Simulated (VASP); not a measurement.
# TaRu (P4/mmm) in VASP: single point with PBEsol

Aim: the single point of TaRu with PBEsol.

Everything below comes from runs of VASP 6.6.1. Logs are shortened: lines on timing, memory, paths and dates and some standing lists are left out, and cuts for length are marked.

**1. The cell of the first run**

It takes space group P4/mmm (No. 123, tetragonal). The conventional cell has a = 3.053 Å, b = 3.053 Å, c = 3.389 Å, α = 90.00°, β = 90.00°, γ = 90.00°. Ta (site symmetry 4/mmm) has 8 Ru at 2.74 Å and 6 Ta at 3.05 to 3.39 Å within 3.6 Å. Ru (site symmetry 4/mmm) has 8 Ta at 2.74 Å and 6 Ru at 3.05 to 3.39 Å within 3.6 Å.

**2. Single point, PBEsol**

The input, POSCAR:

```
TaRu
1.0
    3.0530000000      0.0000000000      0.0000000000
    0.0000000000      3.0530000000      0.0000000000
    0.0000000000      0.0000000000      3.3890000000
Ta Ru
1 1
Direct
    0.5000000000      0.5000000000      0.5000000000
    0.0000000000      0.0000000000      0.0000000000
```

The input, INCAR.step1:

```
ALGO     = Normal         # electronic algorithm
EDIFF    = 1E-7           # SCF threshold, eV
ENCUT    = 520            # plane-wave cutoff, eV
GGA      = PS             # functional
ISIF     = 2              # what is computed and relaxed
ISMEAR   = -1             # smearing method
LASPH    = True           # aspherical terms in the spheres
LCHARG   = True           # write CHGCAR
LMAXMIX  = 4              # l up to which the mixer works
LREAL    = False          # projectors in reciprocal space
LWAVE    = False          # write WAVECAR
NBANDS   = 20             # bands
NELM     = 60             # most SCF steps
PREC     = Accurate       # precision mode
SIGMA    = 0.1            # smearing width, eV
```

The input, KPOINTS.step1:

```
k-points
0
Gamma
  7 7 6
```

The input, INCAR.step2:

```
ALGO     = Normal         # electronic algorithm
EDIFF    = 1E-7           # SCF threshold, eV
ENCUT    = 520            # plane-wave cutoff, eV
GGA      = PS             # functional
ICHARG   = 11             # starting density
ISIF     = 2              # what is computed and relaxed
ISMEAR   = -5             # smearing method
LASPH    = True           # aspherical terms in the spheres
LCHARG   = False          # write CHGCAR
LMAXMIX  = 4              # l up to which the mixer works
LORBIT   = 10             # projections on sites
LREAL    = False          # projectors in reciprocal space
LWAVE    = False          # write WAVECAR
NBANDS   = 20             # bands
NEDOS    = 2001           # points of the DOS
NELM     = 60             # most SCF steps
PREC     = Accurate       # precision mode
SIGMA    = 0.1            # smearing width, eV
```

The input, KPOINTS.step2:

```
k-points
0
Gamma
  11 11 9
```

Potentials or basis: VASP PAW PBE potentials, release 64 (Ta_pv, Ru_pv).

Started as:

```
cat potpaw_PBE.64/Ta_pv/POTCAR potpaw_PBE.64/Ru_pv/POTCAR > POTCAR
cp INCAR.step1 INCAR
cp KPOINTS.step1 KPOINTS
mpirun -np 1 vasp_std > vasp.out
cp INCAR.step2 INCAR
cp KPOINTS.step2 KPOINTS
mpirun -np 1 vasp_std > vasp.out
```

OUTCAR:

```text
EDIFF = 1E-7
   ENCUT = 520
   GGA = PS
   ICHARG = 11
   ISIF = 2
   ISMEAR = -5
   LASPH = True
   LORBIT = 10
   LREAL = False
   NELM = 60
   PREC = Accurate

 ion  position               nearest neighbor table
   1  0.500  0.500  0.500-   2 2.74   2 2.74   2 2.74   2 2.74   2 2.74   2 2.74   2 2.74   2 2.74

   2  0.000  0.000  0.000-   1 2.74   1 2.74   1 2.74   1 2.74   1 2.74   1 2.74   1 2.74   1 2.74

  LATTYP: Found a simple tetragonal cell.
 ALAT       =     3.0530000000
 C/A-ratio  =     1.1100556829

  Lattice vectors:

 A1 = (   3.0530000000,   0.0000000000,   0.0000000000)
 A2 = (   0.0000000000,   3.0530000000,   0.0000000000)
 A3 = (   0.0000000000,   0.0000000000,   3.3890000000)

Analysis of symmetry for initial positions (statically):
=====================================================================
 Subroutine PRICEL returns:
 Original cell was already a primitive cell.

 Routine SETGRP: Setting up the symmetry group for a
 simple tetragonal supercell.

 Subroutine GETGRP returns: Found 16 space group operations
 (whereof 16 operations were pure point group operations)
 out of a pool of 16 trial point group operations.

The static configuration has the point symmetry D_4h.

Analysis of symmetry for dynamics (positions and initial velocities):
=====================================================================
 Subroutine PRICEL returns:
 Original cell was already a primitive cell.

 Routine SETGRP: Setting up the symmetry group for a
 simple tetragonal supercell.

 Subroutine GETGRP returns: Found 16 space group operations
 (whereof 16 operations were pure point group operations)
 out of a pool of 16 trial point group operations.

The dynamic configuration has the point symmetry D_4h.

 Subroutine INISYM returns: Found 16 space group operations
 (whereof 16 operations are pure point group operations),
 and found     1 'primitive' translations

----------------------------------------------------------------------------------------

                                     Primitive cell

  volume of cell :      31.5882

  direct lattice vectors                    reciprocal lattice vectors
     3.053000000  0.000000000  0.000000000     0.327546675  0.000000000  0.000000000
     0.000000000  3.053000000  0.000000000     0.000000000  0.327546675  0.000000000
     0.000000000  0.000000000  3.389000000     0.000000000  0.000000000  0.295072293

  length of vectors
     3.053000000  3.053000000  3.389000000     0.327546675  0.327546675  0.295072293

  position of ions in fractional coordinates (direct lattice)
     0.500000000  0.500000000  0.500000000
     0.000000000  0.000000000  0.000000000

  ion indices of the primitive-cell ions
   primitive index   ion index
                 1           1
                 2           2

----------------------------------------------------------------------------------------

 KPOINTS: k-points

Automatic generation of k-mesh.
 Grid dimensions read from file:
 generate k-points for:   11   11    9

 Generating k-lattice:

  Cartesian coordinates                     Fractional coordinates (reciprocal lattice)
     0.029776970  0.000000000  0.000000000     0.090909091  0.000000000  0.000000000
     0.000000000  0.029776970  0.000000000     0.000000000  0.090909091  0.000000000
     0.000000000  0.000000000  0.032785810     0.000000000  0.000000000  0.111111111

  Length of vectors
     0.029776970  0.029776970  0.032785810

  Shift w.r.t. Gamma in fractional coordinates (k-lattice)
     0.000000000  0.000000000  0.000000000

 TETIRR: Found   1613 inequivalent tetrahedra from     6534

 Subroutine IBZKPT returns following result:
 ===========================================

 Found    105 irreducible k-points:

 Following reciprocal coordinates:
            Coordinates               Weight
  0.000000  0.000000  0.000000      1.000000
  0.090909  0.000000  0.000000      4.000000
  0.181818  0.000000  0.000000      4.000000
  0.272727  0.000000  0.000000      4.000000
  0.363636  0.000000  0.000000      4.000000
  0.454545  0.000000  0.000000      4.000000
[... 16 lines left out ...]
  0.090909  0.000000  0.111111      8.000000
  0.181818  0.000000  0.111111      8.000000
 [... further k-points ...]
   k-points           NKPTS =    105   k-points in BZ     NKDIM =    105   number of bands    NBANDS=     20
   number of dos      NEDOS =   2001   number of ions     NIONS =      2
   total plane-waves  NPLWV =  16128
   dimension x,y,z NGX =    24 NGY =   24 NGZ =   28
   dimension x,y,z NGXF=    48 NGYF=   48 NGZF=   56
   ions per type =               1   1
   NGX,Y,Z   is equivalent  to a cutoff of  13.07, 13.07, 13.74 a.u.
   NGXF,Y,Z  is equivalent  to a cutoff of  26.14, 26.14, 27.47 a.u.
 SYSTEM =  unknown system
   PREC   = accura    normal or accurate (medium, high low for compatibility)
   ISTART =      0    job   : 0-new  1-cont  2-samecut
   ICHARG =     11    charge: 1-file 2-atom 10-const
   ISPIN  =      1    spin polarized calculation?
   LNONCOLLINEAR =      F non collinear calculations
   LSORBIT =      F    spin-orbit coupling
   LASPH  =      T    aspherical Exc in radial PAW
   ENCUT  =  520.0 eV  38.22 Ry    6.18 a.u.   5.68  5.68  6.30*2*pi/ulx,y,z
   NELM   =     60;   NELMIN=  2; NELMDL=  0     # of ELM steps
   EDIFF  = 0.1E-06   stopping-criterion for ELM
   LREAL  =      F    real-space projection
   EDIFFG = 0.1E-05   stopping-criterion for IOM
   NSW    =      0    number of steps for IOM
   IBRION =     -1    ionic relax: 0-MD 1-quasi-New 2-CG
   NFREE  =      0    steps in history (QN), initial steepest desc. (CG)
   ISIF   =      2    stress and relaxation
   ISYM   =      2    0-nonsym 1-usesym 2-fastsym
   POTIM  = 0.5000    time-step for ionic-motion
   TEBEG  =    0.0;   TEEND  =   0.0 temperature during run
   PSTRESS=    0.0 pullay stress
   NELECT =      25.0000    total number of electrons
   NUPDOWN=      -1.0000    fix difference up-down
   EMIN   =  10.00;   EMAX   =-10.00  energy-range for DOS
   EFERMI =   0.00;   METHOD = LEGACY
   ISMEAR =    -5;   SIGMA  =   0.10  broadening in eV -4-tet -1-fermi 0-gaus
   EFERMI_NEDOS =   21; number of points for ismear=-14 and -15
   IALGO  =     38    algorithm
   IMIX   =      4    mixing-type and parameters
     AMIX     =   0.40;   BMIX     =  1.00
     AMIX_MAG =   1.60;   BMIX_MAG =  1.00
  volume/ion in A,a.u.               =      15.79       106.58
  Fermi-wavevector in a.u.,A,eV,Ry     =   1.514304  2.861620 31.199751  2.293117
  Thomas-Fermi vector in A             =   2.623980
   LORBIT       =     10    0 simple, 1 ext, 2 COOP (PROOUT), +10 PAW based schemes
   GGA     = PS    functional components
   LHFCALC =     F    Hartree Fock is set to
   AEXX    =    0.0000 exact exchange contribution
   IVDW    =     0    specifies the selected vdW correction
   LEPSILON=     F    determine dielectric tensor
   LRPA    =     F    only Hartree local field effects (RPA)
 non-spin polarized calculation
 Fermi weights with tetrahedron method with Bloechl corrections
  energy-cutoff  :      520.00
  volume of cell :       31.59
 maximum number of plane-waves:       863
 NGX is ok and might be reduce to    24

 number of electron      25.0000007 magnetization

 Free energy of the ion-electron system (eV)
  ---------------------------------------------------
  ext. energy  EPLUGINS =         0.00000000
  ---------------------------------------------------
  free energy    TOTEN  =       -23.29089237 eV

  energy without entropy =      -23.29089237  energy(sigma->0) =      -23.29089237

 E-fermi :   9.2092     XC(G=0): -13.4026

 val. band max:        9.1904774829   @ k =   0.2727   0.0909   0.3333
 cond. band min:       9.0942466895   @ k =   0.3636   0.0000   0.2222
 fundamental gap:     -0.0962307934
 Fermi energy:         9.2092101993

 k-point     1 :       0.0000    0.0000    0.0000
  band No.  band energies     occupation
      1     -33.7367      2.00000
      2     -33.6597      2.00000
      3     -33.6597      2.00000
      4     -25.6010      2.00000
      5     -25.4705      2.00000
      6     -25.4705      2.00000
[... 12 lines left out ...]
     19      18.5427      0.00000
     20      18.5427      0.00000

 k-point     2 :       0.0909    0.0000    0.0000
  band No.  band energies     occupation
      1     -33.7343      2.00000
      2     -33.6719      2.00000
      3     -33.6580      2.00000
      4     -25.6007      2.00000
      5     -25.5094      2.00000
      6     -25.4692      2.00000
[... 12 lines left out ...]
     19      17.8719      0.00000
     20      19.2905      0.00000

 k-point     3 :       0.1818    0.0000    0.0000
  band No.  band energies     occupation
      1     -33.7280      2.00000
      2     -33.7045      2.00000
      3     -33.6533      2.00000
      4     -25.6125      2.00000
      5     -25.6000      2.00000
      6     -25.4654      2.00000
[... 12 lines left out ...]
     19      18.8466      0.00000
     20      19.6869      0.00000

 k-point     4 :       0.2727    0.0000    0.0000
  band No.  band energies     occupation
      1     -33.7468      2.00000
      2     -33.7196      2.00000
      3     -33.6472      2.00000
      4     -25.7450      2.00000
      5     -25.5991      2.00000
      6     -25.4606      2.00000
[... 12 lines left out ...]
     19      19.6869      0.00000
     20      20.9658      0.00000

 k-point     5 :       0.3636    0.0000    0.0000
  band No.  band energies     occupation
      1     -33.7855      2.00000
      2     -33.7120      2.00000
      3     -33.6415      2.00000
      4     -25.8642      2.00000
      5     -25.5982      2.00000
      6     -25.4561      2.00000
[... 12 lines left out ...]
     19      19.6867      0.00000
     20      22.3887      0.00000
[... 353 lines left out ...]
      6     -25.5494      2.00000
[... 12 lines left out ...]
     19      19.3146      0.00000
     20      19.6825      0.00000

 k-point    22 :       0.0000    0.0000    0.1111
  band No.  band energies     occupation
      1     -33.7409      2.00000
      2     -33.6584      2.00000
      3     -33.6584      2.00000
      4     -25.6248      2.00000
      5     -25.4719      2.00000
      6     -25.4719      2.00000
[... 12 lines left out ...]
     19      19.4510      0.00000
     20      19.4520      0.00000

 k-point    23 :       0.0909    0.0000    0.1111
  band No.  band energies     occupation
      1     -33.7390      2.00000
      2     -33.6707      2.00000
      3     -33.6567      2.00000
      4     -25.6241      2.00000
      5     -25.5094      2.00000
      6     -25.4703      2.00000
[... 12 lines left out ...]
     19      18.7809      0.00000
     20      19.6890      0.00000

 k-point    24 :       0.1818    0.0000    0.1111
  band No.  band energies     occupation
      1     -33.7343      2.00000
      2     -33.7034      2.00000
      3     -33.6522      2.00000
      4     -25.6295      2.00000
      5     -25.6016      2.00000
      6     -25.4659      2.00000
[... 12 lines left out ...]
     19      18.2871      0.00000
     20      19.6883      0.00000

 [... further k-points ...]
[... 5 lines left out ...]
  --------------------------------------------------------------------------------------
  -------------------------------------------------------------------------------------
  Total       -0.7139317     -0.7139317     -1.0689303      0.0000000      0.0000000      0.0000000
  in kB      -36.2111313    -36.2111313    -54.2169155      0.0000000      0.0000000      0.0000000
  external PRESSURE =     -42.2130593 kB  Pullay stress =       0.0000000 kB

 VOLUME and BASIS-vectors are now :
 -----------------------------------------------------------------------------
  energy-cutoff  :      520.00
  volume of cell :       31.59
      direct lattice vectors                 reciprocal lattice vectors
     3.053000000  0.000000000  0.000000000     0.327546675  0.000000000  0.000000000
     0.000000000  3.053000000  0.000000000     0.000000000  0.327546675  0.000000000
     0.000000000  0.000000000  3.389000000     0.000000000  0.000000000  0.295072293

 POSITION                                       TOTAL-FORCE (eV/Angst)
 -----------------------------------------------------------------------------------
      1.52650      1.52650      1.69450         0.000000      0.000000      0.000000
      0.00000      0.00000      0.00000         0.000000      0.000000      0.000000
 -----------------------------------------------------------------------------------
    total drift:                                0.000000      0.000000     -0.000000

  FREE ENERGIE OF THE ION-ELECTRON SYSTEM (eV)
  ---------------------------------------------------
  free  energy   TOTEN  =       -23.2908923708 eV

  energy  without entropy=      -23.2908923708  energy(sigma->0) =      -23.29089237

 total charge

# of ion       s       p       d       tot
------------------------------------------
    1        0.380   6.216   2.228   8.824
    2        0.402   6.279   6.065  12.746
--------------------------------------------------
tot          0.782  12.495   8.292  21.570
```

Run time: 60 s. Hardware: 1 thread of AMD EPYC 7R13, shared host; peak memory 0.19 GiB.

What came out:

```yaml
Valence_electrons_inside_the_program's_atomic_spheres: Ta 8.82; Ru 12.75
```

Caveat: the PAW data sets were made with another functional, which shifts forces and pressure a little; spin-orbit coupling is left out, which moves the levels of the heavy elements; tetrahedron occupations give inexact forces and stress in metals.
